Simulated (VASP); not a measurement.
# TlSn (P4/mmm) in VASP: a series of runs, part 2 of 2

VASP 6.6.1.

## (5) Single point, r2SCAN

This run uses another cell than the first one, of 30.12 Å³/atom.

The input, POSCAR:

```
TlSn
1.0
    3.4628744300      0.0000000000      0.0000000000
    0.0000000000      3.4628744300      0.0000000000
    0.0000000000      0.0000000000      5.0237046200
Tl Sn
1 1
Direct
    0.0000000000      0.0000000000      0.0000000000
    0.5000000000      0.5000000000      0.5000000000
```

The input, INCAR.step1:

```
SYSTEM = TlSn
ALGO = Normal ; EDIFF = 1E-4
ENCUT = 520 ; GGA = PE
ISMEAR = -1 ; LASPH = .True.
LCHARG = .False. ; LREAL = .False.
LWAVE = .True. ; NBANDS = 20
NELM = 60 ; PREC = Accurate
SIGMA = 0.1
```

The input, INCAR.step2:

```
SYSTEM = TlSn
ALGO = Normal ; EDIFF = 1E-6
ENCUT = 520 ; ISIF = 2
ISMEAR = -1 ; ISTART = 1
LASPH = .True. ; LCHARG = .True.
LELF = .True. ; LMIXTAU = .True.
LREAL = .False. ; LVHAR = .True.
LWAVE = .False. ; METAGGA = R2SCAN
NBANDS = 20 ; NELM = 60
PREC = Accurate ; SIGMA = 0.1
```

The input, KPOINTS:

```
k-points
0
Gamma
  10 10 7
  0 0 0
```

Potentials or basis: VASP PAW PBE potentials, release 64 (Tl_d, Sn_d).

The run is started by

```bash
> cat potpaw_PBE.64/Tl_d/POTCAR potpaw_PBE.64/Sn_d/POTCAR > POTCAR
> cp INCAR.step1 INCAR
> mpirun -np 1 vasp_std > vasp.out
> cp INCAR.step2 INCAR
> mpirun -np 1 vasp_std > vasp.out
```

OUTCAR:

```text
SYSTEM = TlSn
   EDIFF = 1E-6
   ENCUT = 520
   ISIF = 2
   ISMEAR = -1
   ISTART = 1
   LASPH = .True.
   LREAL = .False.
   METAGGA = R2SCAN
   NELM = 60
   PREC = Accurate

 ion  position               nearest neighbor table
   1  0.000  0.000  0.000-   2 3.51   2 3.51   2 3.51   2 3.51   2 3.51   2 3.51   2 3.51   2 3.51

   2  0.500  0.500  0.500-   1 3.51   1 3.51   1 3.51   1 3.51   1 3.51   1 3.51   1 3.51   1 3.51

  LATTYP: Found a simple tetragonal cell.
 ALAT       =     3.4628744300
 C/A-ratio  =     1.4507325407

  Lattice vectors:

 A1 = (   3.4628744300,   0.0000000000,   0.0000000000)
 A2 = (   0.0000000000,   3.4628744300,   0.0000000000)
 A3 = (   0.0000000000,   0.0000000000,   5.0237046200)

Analysis of symmetry for initial positions (statically):
=====================================================================
 Subroutine PRICEL returns:
 Original cell was already a primitive cell.

 Routine SETGRP: Setting up the symmetry group for a
 simple tetragonal supercell.

 Subroutine GETGRP returns: Found 16 space group operations
 (whereof 16 operations were pure point group operations)
 out of a pool of 16 trial point group operations.

The static configuration has the point symmetry D_4h.

Analysis of symmetry for dynamics (positions and initial velocities):
=====================================================================
 Subroutine PRICEL returns:
 Original cell was already a primitive cell.

 Routine SETGRP: Setting up the symmetry group for a
 simple tetragonal supercell.

 Subroutine GETGRP returns: Found 16 space group operations
 (whereof 16 operations were pure point group operations)
 out of a pool of 16 trial point group operations.

The dynamic configuration has the point symmetry D_4h.

 Subroutine INISYM returns: Found 16 space group operations
 (whereof 16 operations are pure point group operations),
 and found     1 'primitive' translations

----------------------------------------------------------------------------------------

                                     Primitive cell

  volume of cell :      60.2418

  direct lattice vectors                    reciprocal lattice vectors
     3.462874430  0.000000000  0.000000000     0.288777436  0.000000000  0.000000000
     0.000000000  3.462874430  0.000000000     0.000000000  0.288777436  0.000000000
     0.000000000  0.000000000  5.023704620     0.000000000  0.000000000  0.199056289

  length of vectors
     3.462874430  3.462874430  5.023704620     0.288777436  0.288777436  0.199056289

  position of ions in fractional coordinates (direct lattice)
     0.000000000  0.000000000  0.000000000
     0.500000000  0.500000000  0.500000000

  ion indices of the primitive-cell ions
   primitive index   ion index
                 1           1
                 2           2

----------------------------------------------------------------------------------------

 KPOINTS: k-points

Automatic generation of k-mesh.
 Grid dimensions read from file:
 generate k-points for:   10   10    7

 Generating k-lattice:

  Cartesian coordinates                     Fractional coordinates (reciprocal lattice)
     0.028877744  0.000000000  0.000000000     0.100000000  0.000000000  0.000000000
     0.000000000  0.028877744  0.000000000     0.000000000  0.100000000  0.000000000
     0.000000000  0.000000000  0.028436613     0.000000000  0.000000000  0.142857143

  Length of vectors
     0.028877744  0.028877744  0.028436613

  Shift w.r.t. Gamma in fractional coordinates (k-lattice)
     0.000000000  0.000000000  0.000000000

 Subroutine IBZKPT returns following result:
 ===========================================

 Found     84 irreducible k-points:

 Following reciprocal coordinates:
            Coordinates               Weight
  0.000000  0.000000  0.000000      1.000000
  0.100000  0.000000  0.000000      4.000000
  0.200000  0.000000  0.000000      4.000000
  0.300000  0.000000  0.000000      4.000000
  0.400000  0.000000  0.000000      4.000000
  0.500000  0.000000  0.000000      2.000000
[... 16 lines left out ...]
  0.100000  0.000000  0.142857      8.000000
  0.200000  0.000000  0.142857      8.000000
 [... further k-points ...]
   k-points           NKPTS =     84   k-points in BZ     NKDIM =     84   number of bands    NBANDS=     20
   number of dos      NEDOS =    301   number of ions     NIONS =      2
   total plane-waves  NPLWV =  31360
   dimension x,y,z NGX =    28 NGY =   28 NGZ =   40
   dimension x,y,z NGXF=    56 NGYF=   56 NGZF=   80
   ions per type =               1   1
   NGX,Y,Z   is equivalent  to a cutoff of  13.44, 13.44, 13.24 a.u.
   NGXF,Y,Z  is equivalent  to a cutoff of  26.88, 26.88, 26.47 a.u.
 SYSTEM =  TlSn
   PREC   = accura    normal or accurate (medium, high low for compatibility)
   ISTART =      1    job   : 0-new  1-cont  2-samecut
   ICHARG =      0    charge: 1-file 2-atom 10-const
   ISPIN  =      1    spin polarized calculation?
   LNONCOLLINEAR =      F non collinear calculations
   LSORBIT =      F    spin-orbit coupling
   LASPH  =      T    aspherical Exc in radial PAW
   ENCUT  =  520.0 eV  38.22 Ry    6.18 a.u.   6.44  6.44  9.34*2*pi/ulx,y,z
   NELM   =     60;   NELMIN=  2; NELMDL=  0     # of ELM steps
   EDIFF  = 0.1E-05   stopping-criterion for ELM
   LREAL  =      F    real-space projection
   EDIFFG = 0.1E-04   stopping-criterion for IOM
   NSW    =      0    number of steps for IOM
   IBRION =     -1    ionic relax: 0-MD 1-quasi-New 2-CG
   NFREE  =      0    steps in history (QN), initial steepest desc. (CG)
   ISIF   =      2    stress and relaxation
   ISYM   =      2    0-nonsym 1-usesym 2-fastsym
   POTIM  = 0.5000    time-step for ionic-motion
   TEBEG  =    0.0;   TEEND  =   0.0 temperature during run
   PSTRESS=    0.0 pullay stress
   NELECT =      27.0000    total number of electrons
   NUPDOWN=      -1.0000    fix difference up-down
   EMIN   =  10.00;   EMAX   =-10.00  energy-range for DOS
   EFERMI =   0.00;   METHOD = LEGACY
   ISMEAR =    -1;   SIGMA  =   0.10  broadening in eV -4-tet -1-fermi 0-gaus
   EFERMI_NEDOS =   21; number of points for ismear=-14 and -15
   IALGO  =     38    algorithm
   IMIX   =      4    mixing-type and parameters
     AMIX     =   0.40;   BMIX     =  1.00
     AMIX_MAG =   1.60;   BMIX_MAG =  1.00
  volume/ion in A,a.u.               =      30.12       203.27
  Fermi-wavevector in a.u.,A,eV,Ry     =   1.252844  2.367531 21.355940  1.569617
  Thomas-Fermi vector in A             =   2.386725
   LORBIT       =      0    0 simple, 1 ext, 2 COOP (PROOUT), +10 PAW based schemes
   METAGGA = R2SCAN    functional components
   LHFCALC =     F    Hartree Fock is set to
   AEXX    =    0.0000 exact exchange contribution
   IVDW    =     0    specifies the selected vdW correction
   LEPSILON=     F    determine dielectric tensor
   LRPA    =     F    only Hartree local field effects (RPA)
 non-spin polarized calculation
  energy-cutoff  :      520.00
  volume of cell :       60.24
 maximum number of plane-waves:      1643
 NGX is ok and might be reduce to    28
   NGX = 13   NGY = 13   NGZ = 19

 number of electron      26.9999998 magnetization

 Free energy of the ion-electron system (eV)
  ---------------------------------------------------
  ext. energy  EPLUGINS =         0.00000000
  ---------------------------------------------------
  free energy    TOTEN  =       -77.64767610 eV

  energy without entropy =      -77.61362135  energy(sigma->0) =      -77.63064872

 E-fermi :   6.4698     XC(G=0): -10.6203

 val. band max:        6.3869058787   @ k =   0.3000   0.3000   0.0000
 cond. band min:       6.4726362214   @ k =   0.4000   0.3000   0.2857
 fundamental gap:      0.0857303427
 Fermi energy:         6.4697946501

 k-point     1 :       0.0000    0.0000    0.0000
  band No.  band energies     occupation
      1     -15.8197      2.00000
      2     -15.7719      2.00000
      3     -15.7178      2.00000
      4     -15.7178      2.00000
      5     -15.6879      2.00000
      6      -5.8080      2.00000
[... 12 lines left out ...]
     19      15.3938      0.00000
     20      15.3938      0.00000
[... 507 lines left out ...]
 k-point    24 :       0.2000    0.0000    0.1429
  band No.  band energies     occupation
      1     -15.7968      2.00000
      2     -15.7509      2.00000
      3     -15.7323      2.00000
      4     -15.7164      2.00000
      5     -15.7000      2.00000
      6      -5.7261      2.00000
[... 12 lines left out ...]
     19      15.0795      0.00000
     20      17.1057      0.00000

 [... further k-points ...]

------------------------ aborting loop because EDIFF is reached ----------------------------------------

  FORCE on cell =-STRESS in cart. coord.  units (eV):
  Direction    XX          YY          ZZ          XY          YZ          ZX
  --------------------------------------------------------------------------------------
  -------------------------------------------------------------------------------------
  Total       -0.6295053     -0.6295053     -0.4645560      0.0000000     -0.0000000     -0.0000000
  in kB      -16.7421937    -16.7421937    -12.3552370      0.0000000     -0.0000000     -0.0000000
  external PRESSURE =     -15.2798748 kB  Pullay stress =       0.0000000 kB

 VOLUME and BASIS-vectors are now :
 -----------------------------------------------------------------------------
  energy-cutoff  :      520.00
  volume of cell :       60.24
      direct lattice vectors                 reciprocal lattice vectors
     3.462874430  0.000000000  0.000000000     0.288777436  0.000000000  0.000000000
     0.000000000  3.462874430  0.000000000     0.000000000  0.288777436  0.000000000
     0.000000000  0.000000000  5.023704620     0.000000000  0.000000000  0.199056289

 POSITION                                       TOTAL-FORCE (eV/Angst)
 -----------------------------------------------------------------------------------
      0.00000      0.00000      0.00000         0.000000      0.000000      0.000000
      1.73144      1.73144      2.51185         0.000000      0.000000      0.000000
 -----------------------------------------------------------------------------------
    total drift:                                0.000000      0.000000      0.000000

  FREE ENERGIE OF THE ION-ELECTRON SYSTEM (eV)
  ---------------------------------------------------
  free  energy   TOTEN  =       -77.6476760997 eV

  energy  without entropy=      -77.6136213462  energy(sigma->0) =      -77.63064872
```

Wall time 6.1 min (1 thread of Oxide Virtual Turin-like, shared host); peak memory 0.21 GiB.

What came out:

* Free energy: -77.6477 eV
* Pressure: -1.5 GPa
* Band gap on the k mesh: zero (an odd number of electrons rules out a gap without spin polarisation)

Stress tensor (GPa, compression positive):
```
-1.67  0.00  0.00
 0.00 -1.67  0.00
 0.00  0.00 -1.24
```

Caveat: the PAW data sets were made with another functional, which shifts forces and pressure a little; spin-orbit coupling is left out, which moves the levels of the heavy elements.

## (6) Overview

| cell | gap on the mesh (eV) | pressure (GPa) |
| --- | --- | --- |
| a = 3.395, b = 3.395, c = 4.925 Å, 2 atoms | none | 0.7 |
| a = 3.418, b = 3.418, c = 4.958 Å, 2 atoms | none | -0.1 |
| a = 3.441, b = 3.441, c = 4.991 Å, 2 atoms | none | -0.9 |
| a = 3.463, b = 3.463, c = 5.024 Å, 2 atoms | none | -1.5 |

Alike in all rows: task single point; level r2SCAN; potentials or basis VASP PAW PBE potentials, release 64 (Tl_d, Sn_d); no spin polarisation; k mesh 10 × 10 × 7; cutoff (eV) 520; smearing fermi-dirac 0.1 eV.

Caveats: the PAW data sets were made with another functional, which shifts forces and pressure a little; spin-orbit coupling is left out, which moves the levels of the heavy elements.

Total energies depend on the potentials used, so only differences within one code and one set of settings carry meaning.

The gap in the log of VASP goes by the Fermi energy; the results here count the filled bands.